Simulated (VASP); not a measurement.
# Ti2AlC (P6_3/mmc) in VASP: a series of runs, part 2 of 2

VASP 6.6.1. The steps go on from the part before.

## Step 3: Single point, PBEsol

This run uses another cell than the first one, of 13.85 Å³/atom.

Input file INCAR:

```
SYSTEM = Ti2AlC
PREC = Accurate
ENCUT = 520
EDIFF = 1E-6
ISMEAR = 1
SIGMA = 0.15
LREAL = .FALSE.
LASPH = .TRUE.
NELM = 80
ALGO = Normal
ISIF = 2
LWAVE = .FALSE.
LCHARG = .FALSE.
GGA = PS
NBANDS = 41
```

Input file KPOINTS:

```
regular mesh
0
G
  10 10 2
  0 0 0
```

Input file POSCAR:

```
Ti2AlC
1.0
    3.0574483800      0.0000000000      0.0000000000
   -1.5287241900      2.6478279600      0.0000000000
    0.0000000000      0.0000000000     13.6859801900
Ti Al C
4 2 2
Direct
    0.3333333333      0.6666666667      0.0840131100
    0.6666666667      0.3333333333      0.5840131100
    0.6666666667      0.3333333333      0.9159868900
    0.3333333333      0.6666666667      0.4159868900
    0.3333333333      0.6666666667      0.7500000000
    0.6666666667      0.3333333333      0.2500000000
    0.0000000000      0.0000000000      0.0000000000
    0.0000000000      0.0000000000      0.5000000000
```

Potentials or basis: VASP PAW PBE potentials, release 64 (Ti_sv, Al, C).

Launch:

```
cat potpaw_PBE.64/Ti_sv/POTCAR potpaw_PBE.64/Al/POTCAR potpaw_PBE.64/C/POTCAR > POTCAR
mpirun -np 1 vasp_std > vasp.out
```

OUTCAR:

```text
SYSTEM = Ti2AlC
   PREC = Accurate
   ENCUT = 520
   EDIFF = 1E-6
   ISMEAR = 1
   LREAL = .FALSE.
   LASPH = .TRUE.
   NELM = 80
   ISIF = 2
   GGA = PS

 ion  position               nearest neighbor table
   1  0.333  0.667  0.084-   7 2.11   7 2.11   7 2.11   6 2.88   6 2.88   6 2.88   3 2.90   3 2.90
                             3 2.90
   2  0.667  0.333  0.584-   8 2.11   8 2.11   8 2.11   5 2.88   5 2.88   5 2.88   4 2.90   4 2.90
                             4 2.90
   3  0.667  0.333  0.916-   7 2.11   7 2.11   7 2.11   5 2.88   5 2.88   5 2.88   1 2.90   1 2.90
                             1 2.90
   4  0.333  0.667  0.416-   8 2.11   8 2.11   8 2.11   6 2.88   6 2.88   6 2.88   2 2.90   2 2.90
                             2 2.90
   5  0.333  0.667  0.750-   2 2.88   3 2.88   2 2.88   3 2.88   2 2.88   3 2.88
   6  0.667  0.333  0.250-   1 2.88   4 2.88   1 2.88   4 2.88   1 2.88   4 2.88
   7  0.000  0.000  0.000-   1 2.11   3 2.11   3 2.11   1 2.11   3 2.11   1 2.11
   8  0.000  0.000  0.500-   4 2.11   2 2.11   4 2.11   2 2.11   2 2.11   4 2.11

  LATTYP: Found a hexagonal cell.
 ALAT       =     3.0574483800
 C/A-ratio  =     4.4762751448

  Lattice vectors:

 A1 = (   3.0574483800,   0.0000000000,   0.0000000000)
 A2 = (  -1.5287241900,   2.6478279600,   0.0000000000)
 A3 = (   0.0000000000,   0.0000000000,  13.6859801900)

Analysis of symmetry for initial positions (statically):
=====================================================================
 Subroutine PRICEL returns:
 Original cell was already a primitive cell.

 Routine SETGRP: Setting up the symmetry group for a
 hexagonal supercell.

 Subroutine GETGRP returns: Found 24 space group operations
 (whereof 12 operations were pure point group operations)
 out of a pool of 24 trial point group operations.

The static configuration has the point symmetry D_3d.
 The point group associated with its full space group is D_6h.

Analysis of symmetry for dynamics (positions and initial velocities):
=====================================================================
 Subroutine PRICEL returns:
 Original cell was already a primitive cell.

 Routine SETGRP: Setting up the symmetry group for a
 hexagonal supercell.

 Subroutine GETGRP returns: Found 24 space group operations
 (whereof 12 operations were pure point group operations)
 out of a pool of 24 trial point group operations.

The dynamic configuration has the point symmetry D_3d.
 The point group associated with its full space group is D_6h.

 Subroutine INISYM returns: Found 24 space group operations
 (whereof 12 operations are pure point group operations),
 and found     1 'primitive' translations

----------------------------------------------------------------------------------------

                                     Primitive cell

  volume of cell :     110.7962

  direct lattice vectors                    reciprocal lattice vectors
     3.057448380  0.000000000  0.000000000     0.327070117  0.188834021  0.000000000
    -1.528724190  2.647827960  0.000000000     0.000000000  0.377668042  0.000000000
     0.000000000  0.000000000 13.685980190     0.000000000  0.000000000  0.073067474

  length of vectors
[... 45 lines left out ...]
 ===========================================

 Found     28 irreducible k-points:

 Following reciprocal coordinates:
            Coordinates               Weight
  0.000000  0.000000  0.000000      1.000000
  0.100000  0.000000  0.000000      6.000000
  0.200000  0.000000  0.000000      6.000000
  0.300000  0.000000  0.000000      6.000000
  0.400000  0.000000  0.000000      6.000000
  0.500000  0.000000  0.000000      3.000000
[... 16 lines left out ...]
  0.300000  0.100000  0.500000     12.000000
  0.400000  0.100000  0.500000     12.000000
 [... further k-points ...]
   k-points           NKPTS =     28   k-points in BZ     NKDIM =     28   number of bands    NBANDS=     41
   number of dos      NEDOS =    301   number of ions     NIONS =      8
   total plane-waves  NPLWV =  62208
   dimension x,y,z NGX =    24 NGY =   24 NGZ =  108
   dimension x,y,z NGXF=    48 NGYF=   48 NGZF=  216
   ions per type =               4   2   2
   NGX,Y,Z   is equivalent  to a cutoff of  13.05, 13.05, 13.12 a.u.
   NGXF,Y,Z  is equivalent  to a cutoff of  26.10, 26.10, 26.24 a.u.
 SYSTEM =  Ti2AlC
   PREC   = accura    normal or accurate (medium, high low for compatibility)
   ISTART =      0    job   : 0-new  1-cont  2-samecut
   ICHARG =      2    charge: 1-file 2-atom 10-const
   ISPIN  =      1    spin polarized calculation?
   LNONCOLLINEAR =      F non collinear calculations
   LSORBIT =      F    spin-orbit coupling
   LASPH  =      T    aspherical Exc in radial PAW
   ENCUT  =  520.0 eV  38.22 Ry    6.18 a.u.   5.68  5.68 25.45*2*pi/ulx,y,z
   NELM   =     80;   NELMIN=  2; NELMDL= -5     # of ELM steps
   EDIFF  = 0.1E-05   stopping-criterion for ELM
   LREAL  =      F    real-space projection
[... 7 lines left out ...]
   TEBEG  =    0.0;   TEEND  =   0.0 temperature during run
   PSTRESS=    0.0 pullay stress
   NELECT =      62.0000    total number of electrons
   NUPDOWN=      -1.0000    fix difference up-down
   EMIN   =  10.00;   EMAX   =-10.00  energy-range for DOS
   EFERMI =   0.00;   METHOD = LEGACY
   ISMEAR =     1;   SIGMA  =   0.15  broadening in eV -4-tet -1-fermi 0-gaus
   EFERMI_NEDOS =   21; number of points for ismear=-14 and -15
   IALGO  =     38    algorithm
   IMIX   =      4    mixing-type and parameters
     AMIX     =   0.40;   BMIX     =  1.00
     AMIX_MAG =   1.60;   BMIX_MAG =  1.00
  volume/ion in A,a.u.               =      13.85        93.46
  Fermi-wavevector in a.u.,A,eV,Ry     =   1.349057  2.549349 24.762006  1.819956
  Thomas-Fermi vector in A             =   2.476676
   LORBIT       =      0    0 simple, 1 ext, 2 COOP (PROOUT), +10 PAW based schemes
   GGA     = PS    functional components
   LHFCALC =     F    Hartree Fock is set to
   AEXX    =    0.0000 exact exchange contribution
   IVDW    =     0    specifies the selected vdW correction
   LEPSILON=     F    determine dielectric tensor
   LRPA    =     F    only Hartree local field effects (RPA)
 non-spin polarized calculation
 Methfessel and Paxton  Order N= 1 SIGMA  =   0.15
  energy-cutoff  :      520.00
  volume of cell :      110.80
 maximum number of plane-waves:      3004
 NGX is ok and might be reduce to    24
   NGX = 11   NGY = 11   NGZ = 51

 number of electron      61.9999990 magnetization

 Free energy of the ion-electron system (eV)
  ---------------------------------------------------
  ext. energy  EPLUGINS =         0.00000000
  ---------------------------------------------------
  free energy    TOTEN  =       -66.85709987 eV

  energy without entropy =      -66.85575645  energy(sigma->0) =      -66.85665207

 E-fermi :   7.9675     XC(G=0): -11.5224

 val. band max:        7.9322395990   @ k =   0.2000   0.0000   0.0000
 cond. band min:       7.9845493501   @ k =   0.2000   0.2000   0.0000
 fundamental gap:      0.0523097511
 Fermi energy:         7.9675262185

 k-point     1 :       0.0000    0.0000    0.0000
  band No.  band energies     occupation
      1     -48.3609      2.00000
      2     -48.3608      2.00000
      3     -48.2890      2.00000
      4     -48.2890      2.00000
      5     -24.9921      2.00000
      6     -24.9896      2.00000
[... 1045 lines left out ...]
     40      11.1604      0.00000
     41      11.4372      0.00000

 [... further k-points ...]

------------------------ aborting loop because EDIFF is reached ----------------------------------------

  FORCE on cell =-STRESS in cart. coord.  units (eV):
  Direction    XX          YY          ZZ          XY          YZ          ZX
  --------------------------------------------------------------------------------------
  -------------------------------------------------------------------------------------
  Total       -2.2109217     -2.2109217     -2.1196822      0.0000000      0.0000000      0.0000000
  in kB      -31.9712152    -31.9712151    -30.6518393      0.0000000      0.0000000      0.0000000
  external PRESSURE =     -31.5314232 kB  Pullay stress =       0.0000000 kB

 VOLUME and BASIS-vectors are now :
 -----------------------------------------------------------------------------
  energy-cutoff  :      520.00
  volume of cell :      110.80
      direct lattice vectors                 reciprocal lattice vectors
     3.057448380  0.000000000  0.000000000     0.327070117  0.188834021  0.000000000
    -1.528724190  2.647827960  0.000000000     0.000000000  0.377668042  0.000000000
     0.000000000  0.000000000 13.685980190     0.000000000  0.000000000  0.073067474

 POSITION                                       TOTAL-FORCE (eV/Angst)
 -----------------------------------------------------------------------------------
     -0.00000      1.76522      1.14980         0.000000     -0.000000     -0.334140
      1.52872      0.88261      7.99279        -0.000000     -0.000000     -0.334140
      1.52872      0.88261     12.53618         0.000000      0.000000      0.334140
     -0.00000      1.76522      5.69319         0.000000     -0.000000      0.334140
     -0.00000      1.76522     10.26449        -0.000000     -0.000000      0.000000
      1.52872      0.88261      3.42150        -0.000000      0.000000      0.000000
      0.00000      0.00000      0.00000        -0.000000     -0.000000      0.000000
      0.00000      0.00000      6.84299        -0.000000     -0.000000      0.000000
 -----------------------------------------------------------------------------------
    total drift:                               -0.000000      0.000000     -0.000000

  FREE ENERGIE OF THE ION-ELECTRON SYSTEM (eV)
  ---------------------------------------------------
  free  energy   TOTEN  =       -66.8570998736 eV

  energy  without entropy=      -66.8557564548  energy(sigma->0) =      -66.85665207
```

It took 95 s on 1 thread of Intel Xeon 6975P-C (Granite Rapids), shared host; peak memory 0.28 GiB.

What came out:

| Item | Value |
| --- | --- |
| Free energy | -66.8571 eV |
| Pressure | -3.2 GPa |
| Largest force | 0.334 eV/Å |
| Band gap on the k mesh | zero (bands 31 and 32 overlap by 1.76 eV) |

Forces in eV/Å, atoms in the order of the input:
```
Ti   0.000  0.000 -0.334
Ti   0.000  0.000 -0.334
Ti   0.000  0.000  0.334
Ti   0.000  0.000  0.334
Al   0.000  0.000  0.000
Al   0.000  0.000  0.000
C    0.000  0.000  0.000
C    0.000  0.000  0.000
```

Stress tensor (GPa, compression positive):
```
-3.20  0.00  0.00
 0.00 -3.20  0.00
 0.00  0.00 -3.07
```

Levels at points of the mesh, in eV from the Fermi level:
| k point | band 30 | band 31 | band 32 | band 33 | band 34 | band 35 |
| --- | --- | --- | --- | --- | --- | --- |
| (0.00, 0.00, 0.00) | 0.66 | 0.89 | 0.89 | 0.91 | 0.91 | 1.80 |
| (0.50, 0.00, 0.00) | -1.28 | -0.74 | -0.73 | 1.62 | 2.11 | 2.19 |
| (0.00, 0.00, 0.50) | 0.53 | 0.90 | 0.90 | 0.90 | 0.90 | 1.82 |
| (0.50, 0.00, 0.50) | -1.29 | -0.73 | -0.73 | 1.88 | 1.88 | 2.29 |

Caveat: the cell stands under tension; the PAW data sets were made with another functional, which shifts forces and pressure a little.
